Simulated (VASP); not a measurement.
# VASP 6.6.1 run: LuN

INCAR

```
LREAL = .FALSE.
NBANDS = 14
MAGMOM = 1 -1
ENCUT = 520
ISPIN = 2
GGA = PE
LASPH = .TRUE.
LWAVE = .FALSE.
PREC = Accurate
IBRION = -1
SIGMA = 0.005
ISIF = 2
NSW = 0
NELM = 58
LCHARG = .FALSE.
EDIFF = 1E-7
ISMEAR = -4
```

KPOINTS

```
KPOINTS created by Atomic Simulation Environment
0
Gamma
2 2 2
0 0 0
```

POSCAR

```
Lu N
 1.0000000000000000
     0.0000000000000000    2.4610579916000002    2.3318877457000000
     2.4610579916000002    0.0000000000000000    2.3318877457000000
     2.4610579916000002    2.4610579916000002    0.0000000000000000
 Lu  N
   1   1
Cartesian
  0.0000000000000000  0.0000000000000000  0.0000000000000000
  2.4610579915999997  2.4610579915999997  2.3318877456999996
```

The recommended PBE PAW datasets give the neutral cell 14 valence electrons.

Command

```
mpirun -np 1 vasp_std
```

OSZICAR

```
N       E                     dE             d eps       ncg     rms          rms(c)
DAV:   1     0.444340950144E+02    0.44434E+02   -0.63470E+03   330   0.114E+03
DAV:   2    -0.150309669794E+02   -0.59465E+02   -0.54643E+02   380   0.460E+02
DAV:   3    -0.179059108798E+02   -0.28749E+01   -0.28546E+01   336   0.682E+01
DAV:   4    -0.179244607074E+02   -0.18550E-01   -0.18546E-01   268   0.338E+00
DAV:   5    -0.179247800187E+02   -0.31931E-03   -0.31929E-03   342   0.384E-01    0.261E+01
DAV:   6    -0.151456791002E+02    0.27791E+01   -0.11309E+01   300   0.297E+01    0.247E+01
DAV:   7    -0.151707330293E+02   -0.25054E-01   -0.36306E-01   296   0.705E+00    0.162E+01
DAV:   8    -0.151733773298E+02   -0.26443E-02   -0.69791E-02   342   0.303E+00    0.384E+00
DAV:   9    -0.151693965390E+02    0.39808E-02   -0.79204E-03   310   0.843E-01    0.849E-01
DAV:  10    -0.151691303867E+02    0.26615E-03   -0.91662E-04   334   0.246E-01    0.254E-01
DAV:  11    -0.151692033933E+02   -0.73007E-04   -0.31147E-04   336   0.175E-01    0.122E-01
DAV:  12    -0.151692452471E+02   -0.41854E-04   -0.42656E-05   330   0.715E-02    0.193E-02
DAV:  13    -0.151692465234E+02   -0.12763E-05   -0.20156E-06   304   0.152E-02    0.864E-03
DAV:  14    -0.151692475272E+02   -0.10038E-05   -0.15272E-06   312   0.117E-02    0.944E-03
DAV:  15    -0.151692474718E+02    0.55398E-07   -0.32823E-07   280   0.464E-03
   1 F= -.15169247E+02 E0= -.15169247E+02  d E =0.000000E+00  mag=     0.0000
```

It converged. Results: pressure 0.2 GPa; magnetic moment of the cell 0.00 μB.

These settings aren't sound, so the numbers aren't properties of the crystal.

On sound settings PBE gives a gap of 0.08 eV on its mesh and a pressure of -7.2 GPa for the intended cell.

The run took about 12 s on one core of a shared host (Intel Xeon Platinum 8488C) and held 0.17 GiB at most.
